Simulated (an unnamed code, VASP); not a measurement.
## Cross-check of HfS2 between VASP and the unnamed code

Aim: how closely do two programs agree when they are given the same cell, functional and k mesh? The cell is taken from a series of runs on this material, whose earlier steps may have relaxed, scaled, displaced or heated it; both programs get it as it stands.

Method: plane waves, with VASP 6.6.1 beside it; PBE with D3(BJ), in the unnamed code.

## 1. Set-up

Symmetry: P-3m1, No. 164, trigonal system. The conventional cell has a = 3.714 Å, b = 3.714 Å, c = 5.697 Å, α = 90.00°, β = 90.00°, γ = 120.00°. Nearest to S lie 3 Hf at 2.56 Å. Nearest to Hf lie 6 S at 2.56 Å. Farther neighbours and most contacts between anions are not listed.

## 2. VASP: zone-centre phonons, PBE with D3(BJ)

Second derivatives magnify differences that forces hide, and they need a tight electronic threshold.

Lines of VASP's logs that name or quote its potential files are left out.

INCAR reads:

```
SYSTEM = HfS2
PREC = Accurate
ENCUT = 500
EDIFF = 1E-08
NELM = 120
ISMEAR = 0
SIGMA = 0.01
LREAL = .FALSE.
ALGO = Normal
GGA = PE
IVDW = 12
NBANDS = 17
LASPH = .TRUE.
LORBIT = 11
LWAVE = .FALSE.
LCHARG = .FALSE.
ISIF = 2
IBRION = 6
NFREE = 2
POTIM = 0.015
NSW = 1
GGA_COMPAT = .FALSE.
EFERMI = MIDGAP
KPAR = 2
```

POSCAR reads:

```
HfS2
1.0
    3.7138471488      0.0000000000      0.0000000000
   -1.8569235744      3.2162859766      0.0000000000
    0.0000000000      0.0000000000      5.6970010285
S Hf
2 1
Direct
    0.6666666667      0.3333333333      0.7531194441
    0.3333333333      0.6666666667      0.2468805559
    0.0000000000      0.0000000000      0.0000000000
```

KPOINTS reads:

```
Automatic mesh
0
Gamma
12 12 8
0 0 0
```

Potentials, in the order of the species: S and Hf_pv (PBE family, release 64).

Run with:

```bash
$ mpirun -np 2 vasp_std
```

Numbers of over 12 decimals in the logs are rounded to 6 here.

The program printed:

```text
[banner, memory and clock lines left out]
running    2 mpi-ranks, on    1 nodes
 distrk:  each k-point on    1 cores,    2 groups
 distr:  one band on    1 cores,    1 groups

 POSCAR found type information on POSCAR S Hf
 POSCAR found :  2 types and       3 ions
 LDA part: xc-table for (Slater+PW92), standard interpolation
 POSCAR, INCAR and KPOINTS ok, starting setup
 FFT: planning ... GRIDC
 FFT: planning ... GRID_SOFT
 FFT: planning ... GRID
 WAVECAR not read
 entering main loop
       N       E                     dE             d eps       ncg     rms          rms(c)
DAV:   1     0.906668649240E+02    0.90667E+02   -0.10721E+04  4462   0.111E+03
DAV:   2    -0.194747665934E+02   -0.11014E+03   -0.10720E+03  5825   0.239E+02
DAV:   3    -0.247445942876E+02   -0.52698E+01   -0.52547E+01  6168   0.460E+01
DAV:   4    -0.248069373969E+02   -0.62343E-01   -0.62316E-01  6192   0.578E+00
DAV:   5    -0.248082366245E+02   -0.12992E-02   -0.12991E-02  6333   0.773E-01    0.462E+01
DAV:   6    -0.229435925803E+02    0.18646E+01   -0.52108E+00  5170   0.109E+01    0.351E+01
DAV:   7    -0.229004629544E+02    0.43130E-01   -0.15518E+00  6115   0.715E+00    0.501E+00
DAV:   8    -0.228524329157E+02    0.48030E-01   -0.26513E-01  5323   0.278E+00    0.149E+00
DAV:   9    -0.228494419642E+02    0.29910E-02   -0.22604E-02  5812   0.926E-01    0.695E-01
DAV:  10    -0.228495283783E+02   -0.86414E-04   -0.31168E-03  5925   0.297E-01    0.315E-01
DAV:  11    -0.228495780860E+02   -0.49708E-04   -0.82810E-05  5630   0.714E-02    0.113E-01
DAV:  12    -0.228495833407E+02   -0.52547E-05   -0.16474E-05  5850   0.216E-02    0.193E-02
DAV:  13    -0.228495854710E+02   -0.21303E-05   -0.59397E-06  5430   0.129E-02    0.564E-03
DAV:  14    -0.228495855856E+02   -0.11458E-06   -0.69767E-07  6025   0.518E-03    0.359E-03
DAV:  15    -0.228495856290E+02   -0.43358E-07   -0.40544E-08  5926   0.126E-03    0.123E-03
DAV:  16    -0.228495856593E+02   -0.30343E-07   -0.19629E-08  5364   0.778E-04    0.479E-04
DAV:  17    -0.228495856495E+02    0.98307E-08   -0.96511E-10  3194   0.180E-04
   1 F= -.23821844E+02 E0= -.23821844E+02  d E =0.000000E+00
[... from here on, the cycles between the ionic steps are left out ...]
   2 F= -.23821321E+02 E0= -.23821321E+02  d E =0.000000E+00
   3 F= -.23821321E+02 E0= -.23821321E+02  d E =0.000000E+00
   4 F= -.23821792E+02 E0= -.23821792E+02  d E =0.000000E+00
   5 F= -.23819804E+02 E0= -.23819804E+02  d E =0.000000E+00
   6 F= -.23821464E+02 E0= -.23821464E+02  d E =0.000000E+00
   7 F= -.23821464E+02 E0= -.23821464E+02  d E =0.000000E+00
   8 F= -.23820283E+02 E0= -.23820283E+02  d E =0.000000E+00
 Finite differences progress:
  Degree of freedom:   4/  4
  Displacement:        1/  2
  Total:               7/  8
 bond charge predicted
       N       E                     dE             d eps       ncg     rms          rms(c)
DAV:   1    -0.228353456210E+02    0.12678E-01   -0.25464E+00  4455   0.123E+01    0.870E-01
DAV:   2    -0.228480581611E+02   -0.12713E-01   -0.14891E-01  5339   0.264E+00    0.384E-01
DAV:   3    -0.228481225129E+02   -0.64352E-04   -0.22435E-03  5994   0.391E-01    0.222E-01
DAV:   4    -0.228480335401E+02    0.88973E-04   -0.28064E-04  6155   0.982E-02    0.128E-01
DAV:   5    -0.228480204632E+02    0.13077E-04   -0.11685E-04  5600   0.751E-02    0.686E-02
DAV:   6    -0.228480228455E+02   -0.23822E-05   -0.94437E-06  6074   0.226E-02    0.405E-02
DAV:   7    -0.228480240151E+02   -0.11696E-05   -0.11991E-05  4905   0.178E-02    0.163E-02
DAV:   8    -0.228480235973E+02    0.41776E-06   -0.15632E-06  4990   0.709E-03    0.864E-03
DAV:   9    -0.228480236112E+02   -0.13834E-07   -0.44981E-07  5275   0.343E-03    0.265E-03
DAV:  10    -0.228480236224E+02   -0.11201E-07   -0.14610E-08  4375   0.728E-04    0.251E-03
DAV:  11    -0.228480236189E+02    0.34770E-08   -0.14420E-08  3984   0.712E-04
   9 F= -.23820283E+02 E0= -.23820283E+02  d E =0.000000E+00
 Finite differences progress:
  Degree of freedom:   4/  4
  Displacement:        2/  2
  Total:               8/  8
```

Parts of OUTCAR (step 2):

```text
ion  position               nearest neighbor table
   1  0.667  0.333  0.753-   3 2.56   3 2.56   3 2.56
   2  0.333  0.667  0.247-   3 2.56   3 2.56   3 2.56
   3  0.000  0.000  0.000-   1 2.56   2 2.56   2 2.56   1 2.56   1 2.56   2 2.56

  LATTYP: Found a hexagonal cell.
 ALAT       =     3.7138471488
 C/A-ratio  =     1.5339890955

 Subroutine GETGRP returns: Found 12 space group operations
 (whereof 12 operations were pure point group operations)

The static configuration has the point symmetry D_3d.

 Found    131 irreducible k-points:

   k-points           NKPTS =    131   k-points in BZ     NKDIM =    131   number of bands    NBANDS=     17

   dimension x,y,z NGX =    28 NGY =   28 NGZ =   42
   dimension x,y,z NGXF=    56 NGYF=   56 NGZF=   84

   ENCUT  =  500.0 eV  36.75 Ry    6.06 a.u.   6.77  6.77 10.39*2*pi/ulx,y,z

   NELECT =      22.0000    total number of electrons

 k-points in reciprocal lattice and weights: Automatic mesh
   0.00000000  0.00000000  0.00000000       0.001
   0.08333333  0.00000000  0.00000000       0.005
   0.16666667  0.00000000  0.00000000       0.005
   0.25000000  0.00000000  0.00000000       0.005
   0.33333333  0.00000000  0.00000000       0.005
   0.41666667  0.00000000  0.00000000       0.005
   0.50000000  0.00000000  0.00000000       0.003
   0.08333333  0.08333333  0.00000000       0.005
   0.16666667  0.08333333  0.00000000       0.010
[...]
0.33333333  0.25000000  0.50000000       0.010
   0.33333333  0.33333333  0.50000000       0.002

 Edisp (eV)   -0.97226

 average (electrostatic) potential at core
       1 -87.2976       2 -87.2329       3 -39.5281

 E-fermi :   3.9367

 k-point     1 :       0.0000    0.0000    0.0000
  band No.  band energies     occupation
    ...
      7       0.2978      2.00000
      8       0.2978      2.00000
      9       3.0096      2.00000
     10       3.0096      2.00000
     11       3.4229      2.00000
     12       5.1013      0.00000
     13       5.1013      0.00000
     14       5.8786      0.00000
     15       8.5206      0.00000
     16       8.5206      0.00000
    ...

 k-point     2 :       0.0833    0.0000    0.0000
  band No.  band energies     occupation
    ...
      7       0.2396      2.00000
      8       0.3414      2.00000
      9       2.5122      2.00000
     10       2.8185      2.00000
     11       3.4016      2.00000
     12       5.1480      0.00000
     13       5.3286      0.00000
     14       6.0029      0.00000
     15       8.1613      0.00000
     16       8.4992      0.00000
    ...

 k-point     3 :       0.1667    0.0000    0.0000
  band No.  band energies     occupation
    ...
      7       0.1202      2.00000
      8       0.4563      2.00000
      9       1.5231      2.00000
     10       2.4348      2.00000
     11       3.2320      2.00000
     12       5.0505      0.00000
     13       5.7953      0.00000
     14       6.2996      0.00000
     15       8.1525      0.00000
     16       8.5226      0.00000
    ...

 Edisp (eV)   -0.97226

  Total      -2.17698    -2.17698    -0.20913     0.00000     0.00000     0.00000
  in kB     -51.25537   -51.25537    -4.92382     0.00000     0.00000     0.00000
  external pressure =      -35.81 kB  Pullay stress =        0.00 kB

  energy-cutoff  :      500.00
  volume of cell :       68.05
      direct lattice vectors                 reciprocal lattice vectors
     3.713847149  0.000000000  0.000000000     0.269262562  0.155458813  0.000000000
    -1.856923574  3.216285977  0.000000000     0.000000000  0.310917626  0.000000000
     0.000000000  0.000000000  5.697001028     0.000000000  0.000000000  0.175530950

 POSITION                                       TOTAL-FORCE (eV/Angst)
 -----------------------------------------------------------------------------------
      1.85692      1.07210      4.29052        -0.000000      0.000000     -0.038430
     -0.00000      2.14419      1.40648        -0.000000      0.000000     -0.169595
      0.00000      0.00000     -0.01500         0.000000     -0.000000      0.208025
 -----------------------------------------------------------------------------------
    total drift:                                0.000000     -0.000000      0.000095

  FREE ENERGIE OF THE ION-ELECTRON SYSTEM (eV)
  ---------------------------------------------------
  free  energy   TOTEN  =       -23.8202833949 eV

  energy  without entropy=      -23.8202833949  energy(sigma->0) =      -23.82028339

 Eigenvectors and eigenvalues of the dynamical matrix
 ----------------------------------------------------

   1 f  =    9.429869 THz    59.249614 2PiTHz  314.546571 cm-1    38.998787 meV
             X         Y         Z           dx          dy          dz
      1.856924  1.072095  4.290522     0.000000   -0.000000    0.707107
     -0.000000  2.144191  1.406479    -0.000000    0.000000   -0.707107
      0.000000  0.000000  0.000000    -0.000000   -0.000000    0.000000

   2 f  =    8.474416 THz    53.246325 2PiTHz  282.676087 cm-1    35.047352 meV
             X         Y         Z           dx          dy          dz
      1.856924  1.072095  4.290522     0.000000   -0.000000    0.606456
     -0.000000  2.144191  1.406479    -0.000000   -0.000000    0.606456
      0.000000  0.000000  0.000000    -0.000000    0.000000   -0.514220

   3 f  =    7.618093 THz    47.865892 2PiTHz  254.112242 cm-1    31.505888 meV
             X         Y         Z           dx          dy          dz
      1.856924  1.072095  4.290522    -0.707107    0.000002   -0.000000
     -0.000000  2.144191  1.406479     0.707107   -0.000002    0.000000
      0.000000  0.000000  0.000000    -0.000000    0.000000    0.000000

   4 f  =    7.618093 THz    47.865892 2PiTHz  254.112242 cm-1    31.505888 meV
             X         Y         Z           dx          dy          dz
      1.856924  1.072095  4.290522    -0.000002   -0.707107   -0.000000
     -0.000000  2.144191  1.406479     0.000002    0.707107    0.000000
      0.000000  0.000000  0.000000     0.000000    0.000000    0.000000

   5 f  =    4.178460 THz    26.254038 2PiTHz  139.378423 cm-1    17.280714 meV
             X         Y         Z           dx          dy          dz
      1.856924  1.072095  4.290522     0.606166   -0.000000    0.000000
     -0.000000  2.144191  1.406479     0.606166    0.000000    0.000000
      0.000000  0.000000  0.000000    -0.514903   -0.000000    0.000000

   6 f  =    4.178460 THz    26.254038 2PiTHz  139.378423 cm-1    17.280714 meV
             X         Y         Z           dx          dy          dz
      1.856924  1.072095  4.290522    -0.000000    0.606166   -0.000000
     -0.000000  2.144191  1.406479    -0.000000    0.606166   -0.000000
      0.000000  0.000000  0.000000     0.000000   -0.514903   -0.000000

   7 f/i=    0.000896 THz     0.005632 2PiTHz    0.029900 cm-1     0.003707 meV
             X         Y         Z           dx          dy          dz
      1.856924  1.072095  4.290522    -0.000000   -0.000000   -0.363608
     -0.000000  2.144191  1.406479    -0.000000   -0.000000   -0.363608
      0.000000  0.000000  0.000000    -0.000000   -0.000000   -0.857658

   8 f/i=    0.003768 THz     0.023678 2PiTHz    0.125700 cm-1     0.015585 meV
             X         Y         Z           dx          dy          dz
      1.856924  1.072095  4.290522     0.000000    0.364091   -0.000000
     -0.000000  2.144191  1.406479     0.000000    0.364091   -0.000000
      0.000000  0.000000  0.000000     0.000000    0.857249   -0.000000

   9 f/i=    0.003768 THz     0.023678 2PiTHz    0.125700 cm-1     0.015585 meV
             X         Y         Z           dx          dy          dz
      1.856924  1.072095  4.290522     0.364091   -0.000000    0.000000
     -0.000000  2.144191  1.406479     0.364091   -0.000000   -0.000000
      0.000000  0.000000  0.000000     0.857249    0.000000    0.000000

 ELASTIC MODULI CONTR FROM IONIC RELAXATION (kBar)
 Direction    XX          YY          ZZ          XY          YZ          ZX
 --------------------------------------------------------------------------------
 XX        -431.7546   -322.0877   -545.4338      0.0000    187.5027     -0.0000
 YY        -322.0877   -431.7546   -545.4338      0.0000   -187.5027     -0.0000
 ZZ        -545.4338   -545.4338   -789.2846      0.0000     -0.0000     -0.0000
 XY           0.0000      0.0000      0.0000    -54.8334     -0.0000    187.5026
 YZ         187.5027   -187.5027     -0.0000     -0.0000   -641.1652      0.0000
 ZX          -0.0000     -0.0000     -0.0000    187.5026      0.0000   -641.1644
 --------------------------------------------------------------------------------

 total charge
# of ion       s       p       d       tot
------------------------------------------
    1        1.340   2.425   0.000   3.765
    2        1.340   2.425   0.000   3.765
    3        0.305   6.495   1.393   8.193
--------------------------------------------------
tot          2.985  11.345   1.393  15.722

[... 3 further parts left out ...]
```

CONTCAR:

```
HfS2
   1.00000000000000
     3.7138471488000002    0.0000000000000000    0.0000000000000000
    -1.8569235744000001    3.2162859766000000    0.0000000000000000
     0.0000000000000000    0.0000000000000000    5.6970010284999999
  S               Hf
     2     1
Direct
     0.6666666667000030    0.3333333332999970    0.7531194441000011
     0.3333333332999970    0.6666666667000030    0.2468805558999989
     0.0000000000000000    0.0000000000000000   -0.0026329642429342
```

The last energy, forces, stress and levels in OUTCAR belong to the last displaced cell, not to the cell of POSCAR. Harder data sets than Hf_pv exist (the GW ones), and pressures, volumes and forces can shift noticeably with them.

Levels, forces or a CONTCAR printed for this step are those of its last displaced cell, not of the structure at rest.

(Continued in part 2 of 2.)

[Lines on the potential files, build, host, timing and source positions are cut from VASP's logs without a mark.]

[Logs are printed without paths, hosts, clocks, repeated set-up lines and the standing remarks that a program may print on its own settings, such as how far it seeks lower states.]

[Hosts, paths, dates, database ids (printed as entryN), source tags and the programs' standing remarks are cut or masked in the printed files.]

[VASP runs that did not converge can be left out without a line of their own.]
